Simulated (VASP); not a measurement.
# ErPt3 (Pm-3m) in VASP: single point with PBEsol

Aim: the single point of ErPt3 with PBEsol.

Program: VASP 6.6.1. These are calculated values, not measurements. Logs are shortened: lines on timing, memory, paths and dates and some standing lists are left out, and cuts for length are marked.

**1. The cell of the first run**

It takes space group Pm-3m (No. 221, cubic). Conventional cell: a = 4.105 Å, b = 4.105 Å, c = 4.105 Å, α = 90.00°, β = 90.00°, γ = 90.00°. Within 3.8 Å of Pt (site symmetry 4/mmm) lie 8 Pt at 2.90 Å and 4 Er at 2.90 Å. Er (site symmetry m-3m) has 12 Pt at 2.90 Å within 3.8 Å.

**2. Single point, PBEsol, collinear spin, ferromagnetic start (17.30 Å³/atom)**

The input, INCAR:

```
SYSTEM = ErPt3
PREC = Accurate
ENCUT = 600
EDIFF = 1E-6
ISMEAR = -1
SIGMA = 0.05
LREAL = .False.
LASPH = .True.
NELM = 200
ALGO = Normal
ISIF = 2
LWAVE = .False.
LCHARG = .True.
ISPIN = 2
MAGMOM = 0 0 0 3
LORBIT = 11
LMAXMIX = 6
GGA = PS
LELF = .True.
LVHAR = .True.
NBANDS = 38
GGA_COMPAT = .False.
```

The input, KPOINTS:

```
Automatic mesh
0
Gamma
  7 7 7
  0 0 0
```

The input, POSCAR:

```
ErPt3
1.0
    4.1053219043      0.0000000000      0.0000000000
    0.0000000000      4.1053219043      0.0000000000
    0.0000000000      0.0000000000      4.1053219043
Pt Er
3 1
Direct
    0.5000000000      0.5000000000      0.0000000000
    0.5000000000      0.0000000000      0.5000000000
    0.0000000000      0.5000000000      0.5000000000
    0.0000000000      0.0000000000      0.0000000000
```

Potentials or basis: VASP PAW PBE potentials, release 64 (Pt, Er).

On the command line:

```console
> cat potpaw_PBE.64/Pt/POTCAR potpaw_PBE.64/Er/POTCAR > POTCAR
> mpirun -np 1 vasp_std > vasp.out
```

OUTCAR:

```text
SYSTEM = ErPt3
   PREC = Accurate
   ENCUT = 600
   EDIFF = 1E-6
   ISMEAR = -1
   LREAL = .False.
   LASPH = .True.
   NELM = 200
   ISIF = 2
   ISPIN = 2
   LORBIT = 11
   GGA = PS

 ion  position               nearest neighbor table
   1  0.500  0.500  0.000-   2 2.90   3 2.90   4 2.90   2 2.90   3 2.90   2 2.90   4 2.90   2 2.90
                             3 2.90   4 2.90   3 2.90   4 2.90
   2  0.500  0.000  0.500-   1 2.90   3 2.90   4 2.90   1 2.90   4 2.90   1 2.90   3 2.90   1 2.90
                             3 2.90   4 2.90   4 2.90   3 2.90
   3  0.000  0.500  0.500-   1 2.90   2 2.90   4 2.90   1 2.90   4 2.90   2 2.90   4 2.90   4 2.90
                             1 2.90   2 2.90   1 2.90   2 2.90
   4  0.000  0.000  0.000-   1 2.90   2 2.90   3 2.90   2 2.90   3 2.90   1 2.90   3 2.90   3 2.90
                             1 2.90   2 2.90   2 2.90   1 2.90

  LATTYP: Found a simple cubic cell.
 ALAT       =     4.1053219043

  Lattice vectors:

 A1 = (   4.1053219043,   0.0000000000,   0.0000000000)
 A2 = (   0.0000000000,   4.1053219043,   0.0000000000)
 A3 = (   0.0000000000,   0.0000000000,   4.1053219043)

Analysis of symmetry for initial positions (statically):
=====================================================================
 Subroutine PRICEL returns:
 Original cell was already a primitive cell.

 Routine SETGRP: Setting up the symmetry group for a
 simple cubic supercell.

 Subroutine GETGRP returns: Found 48 space group operations
 (whereof 48 operations were pure point group operations)
 out of a pool of 48 trial point group operations.

The static configuration has the point symmetry O_h .

Analysis of symmetry for dynamics (positions and initial velocities):
=====================================================================
 Subroutine PRICEL returns:
 Original cell was already a primitive cell.

 Routine SETGRP: Setting up the symmetry group for a
 simple cubic supercell.

 Subroutine GETGRP returns: Found 48 space group operations
 (whereof 48 operations were pure point group operations)
 out of a pool of 48 trial point group operations.

The dynamic configuration has the point symmetry O_h .

Analysis of structural, dynamic, and magnetic symmetry:
=====================================================================
 Subroutine PRICEL returns:
 Original cell was already a primitive cell.

 Routine SETGRP: Setting up the symmetry group for a
 simple cubic supercell.

 Subroutine GETGRP returns: Found 48 space group operations
 (whereof 48 operations were pure point group operations)
 out of a pool of 48 trial point group operations.

The overall configuration has the point symmetry O_h .

[... 129 lines left out ...]
  energy-cutoff  :      600.00
  volume of cell :       69.19
 maximum number of plane-waves:      2325
 NGX is ok and might be reduce to    36
   NGX = 17   NGY = 17   NGZ = 17

 number of electron      51.9999989 magnetization       3.0845367

 Free energy of the ion-electron system (eV)
  ---------------------------------------------------
  ext. energy  EPLUGINS =         0.00000000
  ---------------------------------------------------
  free energy    TOTEN  =       -29.70180603 eV

  energy without entropy =      -29.64788993  energy(sigma->0) =      -29.67484798

 E-fermi :   7.7484     XC(G=0): -12.9677

 val. band max:        7.7472955938   @ k =   0.2857   0.1429   0.1429
 cond. band min:       7.7492578024   @ k =   0.2857   0.1429   0.1429
 fundamental gap:      0.0019622087
 Fermi energy:         7.7484494931

 spin component 1

 k-point     1 :       0.0000    0.0000    0.0000
  band No.  band energies     occupation
      1     -41.2300      1.00000
      2     -15.1949      1.00000
      3     -15.1949      1.00000
      4     -15.1949      1.00000
      5      -0.6062      1.00000
      6       2.2556      1.00000
[... 809 lines left out ...]
     37      17.6351      0.00000
     38      17.8253      0.00000
 Fermi energy:         7.7484494931

 spin component 2

 k-point     1 :       0.0000    0.0000    0.0000
  band No.  band energies     occupation
      1     -40.0151      1.00000
      2     -14.3512      1.00000
      3     -14.3512      1.00000
      4     -14.3512      1.00000
      5      -0.5431      1.00000
      6       2.3053      1.00000
[... 809 lines left out ...]
     37      17.9732      0.00000
     38      18.1213      0.00000

------------------------ aborting loop because EDIFF is reached ----------------------------------------

  FORCE on cell =-STRESS in cart. coord.  units (eV):
  Direction    XX          YY          ZZ          XY          YZ          ZX
  --------------------------------------------------------------------------------------
  -------------------------------------------------------------------------------------
  Total       -3.1842712     -3.1842712     -3.1842712     -0.0000000     -0.0000000      0.0000000
  in kB      -73.7358991    -73.7358991    -73.7358991     -0.0000000     -0.0000000      0.0000000
  external PRESSURE =     -73.7358991 kB  Pullay stress =       0.0000000 kB

 VOLUME and BASIS-vectors are now :
 -----------------------------------------------------------------------------
  energy-cutoff  :      600.00
  volume of cell :       69.19
      direct lattice vectors                 reciprocal lattice vectors
     4.105321904  0.000000000  0.000000000     0.243586258  0.000000000  0.000000000
     0.000000000  4.105321904  0.000000000     0.000000000  0.243586258  0.000000000
     0.000000000  0.000000000  4.105321904     0.000000000  0.000000000  0.243586258

 POSITION                                       TOTAL-FORCE (eV/Angst)
 -----------------------------------------------------------------------------------
      2.05266      2.05266      0.00000         0.000000      0.000000      0.000000
      2.05266      0.00000      2.05266         0.000000      0.000000      0.000000
      0.00000      2.05266      2.05266         0.000000      0.000000      0.000000
      0.00000      0.00000      0.00000         0.000000      0.000000      0.000000
 -----------------------------------------------------------------------------------
    total drift:                                0.000000      0.000000      0.000000

  FREE ENERGIE OF THE ION-ELECTRON SYSTEM (eV)
  ---------------------------------------------------
  free  energy   TOTEN  =       -29.7018060309 eV

  energy  without entropy=      -29.6478899272  energy(sigma->0) =      -29.67484798

 total charge

# of ion       s       p       d       f       tot
--------------------------------------------------
    1        0.664   0.477   8.073   0.000   9.215
    2        0.664   0.477   8.073   0.000   9.215
    3        0.664   0.477   8.073   0.000   9.215
    4        2.111   5.810   0.563  11.157  19.641
--------------------------------------------------
tot          4.103   7.243  24.782  11.157  47.285

 magnetization (x)

# of ion       s       p       d       f       tot
--------------------------------------------------
    1        0.002   0.008   0.087   0.000   0.096
    2        0.002   0.008   0.087   0.000   0.096
    3        0.002   0.008   0.087   0.000   0.096
    4        0.004  -0.018   0.032   2.730   2.748
--------------------------------------------------
tot          0.010   0.005   0.291   2.730   3.036
```

stdout:

```text
POSCAR found type information on POSCAR PtEr
 POSCAR found :  2 types and       4 ions
 scaLAPACK will be used
 -----------------------------------------------------------------------------
|                                                                             |
|                                                                             |
|     You enforced a specific xc type in the INCAR file but a different       |
|     I HOPE YOU KNOW WHAT YOU ARE DOING!                                     |
|                                                                             |
 -----------------------------------------------------------------------------

 LDA part: xc-table for (Slater+PW92), standard interpolation
 POSCAR, INCAR and KPOINTS ok, starting setup
 FFT: planning ... GRIDC
 FFT: planning ... GRID_SOFT
 FFT: planning ... GRID
 WAVECAR not read
 entering main loop
```

It took 5.4 min on 1 thread of Intel Xeon 8259CL, shared host; peak memory 0.32 GiB.

Results:

- Free energy: -29.7018 eV
- Pressure: -7.4 GPa
- Net moment: 3.08 μB per cell
- Site moments: Pt +0.10; Er +2.75 μB
- Valence electrons inside the program's atomic spheres: Pt 9.21; Er 19.64

Caveat: the magnetic or orbital state may not be the lowest; the cell stands under tension; the PAW data sets were made with another functional, which shifts forces and pressure a little; spin-orbit coupling is left out, which moves the levels of the heavy elements; semilocal functionals describe open f shells poorly, which spoils levels, moments and volumes. The state reached can hang on the start; a lower one may exist.
